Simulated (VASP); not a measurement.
# Co2C (Pnnm) in VASP: single point with PBEsol

Aim: the single point of Co2C with PBEsol.

All numbers are computed with VASP 6.6.1; they aren't measurements. Logs are shortened: lines on timing, memory, paths and dates and some standing lists are left out, and cuts for length are marked.

## 1. The cell of the first run

The structure is orthorhombic, space group Pnnm (No. 58). The conventional cell has a = 4.371 Å, b = 4.447 Å, c = 2.897 Å, α = 90.00°, β = 90.00°, γ = 90.00°. Co (site symmetry m) has 3 C at 1.91 to 1.92 Å and 12 Co at 2.52 to 2.90 Å within 2.9 Å. C (site symmetry 2/m) has 6 Co at 1.91 to 1.92 Å within 2.5 Å.

## 2. Single point, PBEsol

Contents of INCAR:

```
SYSTEM = Co2C
PREC = Accurate ; ENCUT = 600
EDIFF = 1E-6 ; ISMEAR = -1
SIGMA = 0.02 ; LREAL = .FALSE.
LASPH = .TRUE. ; NELM = 120
ALGO = Normal ; ISIF = 2
LWAVE = .FALSE. ; LCHARG = .FALSE.
GGA = PS ; NBANDS = 31
GGA_COMPAT = .FALSE.
```

Contents of KPOINTS:

```
Automatic mesh
0
G
  8 8 11
  0 0 0
```

Contents of POSCAR:

```
Co2C
1.0
    4.3707000000      0.0000000000      0.0000000000
    0.0000000000      4.4465000000      0.0000000000
    0.0000000000      0.0000000000      2.8969000000
Co C
4 2
Direct
    0.7580000000      0.1530000000      0.5000000000
    0.2580000000      0.3470000000      0.0000000000
    0.2420000000      0.8470000000      0.5000000000
    0.7420000000      0.6530000000      0.0000000000
    0.5000000000      0.5000000000      0.5000000000
    0.0000000000      0.0000000000      0.0000000000
```

Potentials or basis: VASP PAW PBE potentials, release 64 (Co, C).

Launch:

```console
cat potpaw_PBE.64/Co/POTCAR potpaw_PBE.64/C/POTCAR > POTCAR
mpirun -np 1 vasp_std > vasp.out
```

OUTCAR:

```text
SYSTEM = Co2C
   PREC = Accurate
   ENCUT = 600
   EDIFF = 1E-6
   ISMEAR = -1
   LREAL = .FALSE.
   LASPH = .TRUE.
   NELM = 120
   ISIF = 2
   GGA = PS

 ion  position               nearest neighbor table
   1  0.758  0.153  0.500-   5 1.91   6 1.92   6 1.92   3 2.52   3 2.63   4 2.65   4 2.65   4 2.65
                             4 2.65   2 2.76   2 2.76   2 2.76   2 2.76
   2  0.258  0.347  0.000-   6 1.91   5 1.92   5 1.92   4 2.52   4 2.63   3 2.65   3 2.65   3 2.65
                             3 2.65   1 2.76   1 2.76   1 2.76   1 2.76
   3  0.242  0.847  0.500-   5 1.91   6 1.92   6 1.92   1 2.52   1 2.63   2 2.65   2 2.65   2 2.65
                             2 2.65   4 2.76   4 2.76   4 2.76   4 2.76
   4  0.742  0.653  0.000-   6 1.91   5 1.92   5 1.92   2 2.52   2 2.63   1 2.65   1 2.65   1 2.65
                             1 2.65   3 2.76   3 2.76   3 2.76   3 2.76
   5  0.500  0.500  0.500-   1 1.91   3 1.91   2 1.92   4 1.92   2 1.92   4 1.92
   6  0.000  0.000  0.000-   2 1.91   4 1.91   3 1.92   1 1.92   1 1.92   3 1.92

  LATTYP: Found a simple orthorhombic cell.
 ALAT       =     2.8969000000
 B/A-ratio  =     1.5087507335
 C/A-ratio  =     1.5349166350

  Lattice vectors:

 A1 = (   0.0000000000,   0.0000000000,   2.8969000000)
 A2 = (   4.3707000000,   0.0000000000,   0.0000000000)
 A3 = (   0.0000000000,   4.4465000000,   0.0000000000)

Analysis of symmetry for initial positions (statically):
=====================================================================
 Subroutine PRICEL returns:
 Original cell was already a primitive cell.

 Routine SETGRP: Setting up the symmetry group for a
 simple orthorhombic supercell.

 Subroutine GETGRP returns: Found  8 space group operations
 (whereof  4 operations were pure point group operations)
 out of a pool of  8 trial point group operations.

The static configuration has the point symmetry C_2h.
 The point group associated with its full space group is D_2h.

Analysis of symmetry for dynamics (positions and initial velocities):
=====================================================================
 Subroutine PRICEL returns:
 Original cell was already a primitive cell.

 Routine SETGRP: Setting up the symmetry group for a
 simple orthorhombic supercell.

 Subroutine GETGRP returns: Found  8 space group operations
 (whereof  4 operations were pure point group operations)
 out of a pool of  8 trial point group operations.

The dynamic configuration has the point symmetry C_2h.
 The point group associated with its full space group is D_2h.

 Subroutine INISYM returns: Found  8 space group operations
 (whereof  4 operations are pure point group operations),
 and found     1 'primitive' translations
[... 102 lines left out ...]
   NELM   =    120;   NELMIN=  2; NELMDL= -5     # of ELM steps
   EDIFF  = 0.1E-05   stopping-criterion for ELM
   LREAL  =      F    real-space projection
   EDIFFG = 0.1E-04   stopping-criterion for IOM
   NSW    =      0    number of steps for IOM
   IBRION =     -1    ionic relax: 0-MD 1-quasi-New 2-CG
   NFREE  =      0    steps in history (QN), initial steepest desc. (CG)
   ISIF   =      2    stress and relaxation
   ISYM   =      2    0-nonsym 1-usesym 2-fastsym
   POTIM  = 0.5000    time-step for ionic-motion
   TEBEG  =    0.0;   TEEND  =   0.0 temperature during run
   PSTRESS=    0.0 pullay stress
   NELECT =      44.0000    total number of electrons
   NUPDOWN=      -1.0000    fix difference up-down
   EMIN   =  10.00;   EMAX   =-10.00  energy-range for DOS
   EFERMI =   0.00;   METHOD = LEGACY
   ISMEAR =    -1;   SIGMA  =   0.02  broadening in eV -4-tet -1-fermi 0-gaus
   EFERMI_NEDOS =   21; number of points for ismear=-14 and -15
   IALGO  =     38    algorithm
   IMIX   =      4    mixing-type and parameters
     AMIX     =   0.40;   BMIX     =  1.00
     AMIX_MAG =   1.60;   BMIX_MAG =  1.00
  volume/ion in A,a.u.               =       9.38        63.32
  Fermi-wavevector in a.u.,A,eV,Ry     =   1.507966  2.849642 30.939111  2.273960
  Thomas-Fermi vector in A             =   2.618482
   LORBIT       =      0    0 simple, 1 ext, 2 COOP (PROOUT), +10 PAW based schemes
   GGA     = PS    functional components
   LHFCALC =     F    Hartree Fock is set to
   AEXX    =    0.0000 exact exchange contribution
   IVDW    =     0    specifies the selected vdW correction
   LEPSILON=     F    determine dielectric tensor
   LRPA    =     F    only Hartree local field effects (RPA)
 non-spin polarized calculation
  energy-cutoff  :      600.00
  volume of cell :       56.30
 maximum number of plane-waves:      1903
 NGX is ok and might be reduce to    36
   NGX = 17   NGY = 17   NGZ = 11

 number of electron      43.9999998 magnetization

 Free energy of the ion-electron system (eV)
  ---------------------------------------------------
  ext. energy  EPLUGINS =         0.00000000
  ---------------------------------------------------
  free energy    TOTEN  =       -49.91728289 eV

  energy without entropy =      -49.91005448  energy(sigma->0) =      -49.91366869

 E-fermi :   9.4908     XC(G=0): -13.3380

 val. band max:        9.4908122703   @ k =   0.0000   0.2500   0.0909
 cond. band min:       9.4950361902   @ k =   0.2500   0.0000   0.0000
 fundamental gap:      0.0042239199
 Fermi energy:         9.4908399544

 k-point     1 :       0.0000    0.0000    0.0000
  band No.  band energies     occupation
      1      -4.4013      2.00000
      2      -1.8140      2.00000
      3       2.7171      2.00000
      4       3.1875      2.00000
      5       4.0936      2.00000
      6       4.6346      2.00000
[... 805 lines left out ...]
     30      16.5023      0.00000
     31      17.9729      0.00000

 [... further k-points ...]
[... 5 lines left out ...]
  --------------------------------------------------------------------------------------
  -------------------------------------------------------------------------------------
  Total       -5.7755230     -6.3213354     -6.0985435     -0.0000000      0.0000000      0.0000000
  in kB     -164.3611229   -179.8939759   -173.5537122     -0.0000000      0.0000000      0.0000000
  external PRESSURE =    -172.6029370 kB  Pullay stress =       0.0000000 kB

 VOLUME and BASIS-vectors are now :
 -----------------------------------------------------------------------------
  energy-cutoff  :      600.00
  volume of cell :       56.30
      direct lattice vectors                 reciprocal lattice vectors
     4.370700000  0.000000000  0.000000000     0.228796303  0.000000000  0.000000000
     0.000000000  4.446500000  0.000000000     0.000000000  0.224895986  0.000000000
     0.000000000  0.000000000  2.896900000     0.000000000  0.000000000  0.345196589

 POSITION                                       TOTAL-FORCE (eV/Angst)
 -----------------------------------------------------------------------------------
      3.31299      0.68031      1.44845         0.253296     -0.112246      0.000000
      1.12764      1.54294      0.00000         0.253296      0.112246      0.000000
      1.05771      3.76619      1.44845        -0.253296      0.112246      0.000000
      3.24306      2.90356      0.00000        -0.253296     -0.112246      0.000000
      2.18535      2.22325      1.44845         0.000000     -0.000000      0.000000
      0.00000      0.00000      0.00000         0.000000     -0.000000      0.000000
 -----------------------------------------------------------------------------------
    total drift:                                0.000000     -0.000000     -0.000000

  FREE ENERGIE OF THE ION-ELECTRON SYSTEM (eV)
  ---------------------------------------------------
  free  energy   TOTEN  =       -49.9172828945 eV

  energy  without entropy=      -49.9100544817  energy(sigma->0) =      -49.91366869
```

stdout:

```text
POSCAR found type information on POSCAR CoC
 POSCAR found :  2 types and       6 ions
 scaLAPACK will be used
 -----------------------------------------------------------------------------
|                                                                             |
|                                                                             |
|     You enforced a specific xc type in the INCAR file but a different       |
|     I HOPE YOU KNOW WHAT YOU ARE DOING!                                     |
|                                                                             |
 -----------------------------------------------------------------------------

 LDA part: xc-table for (Slater+PW92), standard interpolation
 POSCAR, INCAR and KPOINTS ok, starting setup
 FFT: planning ... GRIDC
 FFT: planning ... GRID_SOFT
 FFT: planning ... GRID
 WAVECAR not read
 entering main loop
```

It took 6.3 min on 1 thread of Oxide Virtual Turin-like, shared host; peak memory 0.33 GiB.

What came out:

| Property | Result |
| --- | --- |
| Free energy | -49.9173 eV |
| Pressure | -17.3 GPa |
| Largest force | 0.277 eV/Å |
| Band gap on the k mesh | zero (bands 22 and 23 overlap by 0.50 eV) |

Forces on the atoms (eV/Å):
```
Co   0.253 -0.112  0.000
Co   0.253  0.112  0.000
Co  -0.253  0.112  0.000
Co  -0.253 -0.112  0.000
C    0.000  0.000  0.000
C    0.000  0.000  0.000
```

Levels at points of the mesh, in eV from the Fermi level:
```tsv
k point	band 18	band 19	band 20	band 21	band 22	band 23	band 24	band 25	band 26	band 27
(0.00, 0.00, 0.00)	-1.19	-0.57	-0.33	-0.02	0.03	0.68	1.31	1.51	1.69	2.53
(0.50, 0.00, 0.00)	-0.97	-0.55	-0.55	-0.19	-0.19	-0.01	-0.01	2.23	2.23	3.72
(0.00, 0.50, 0.00)	-1.17	-0.97	-0.97	-0.44	-0.44	0.81	0.81	1.90	1.90	3.74
(0.50, 0.50, 0.00)	-0.84	-0.74	-0.74	-0.55	-0.55	-0.18	-0.18	3.44	3.44	4.05
```

Caveat: the cell stands under tension; the PAW data sets were made with another functional, which shifts forces and pressure a little; the run has no spin polarisation. Spin polarisation is off, so any magnetic state and its effect on volume and gap are missing.
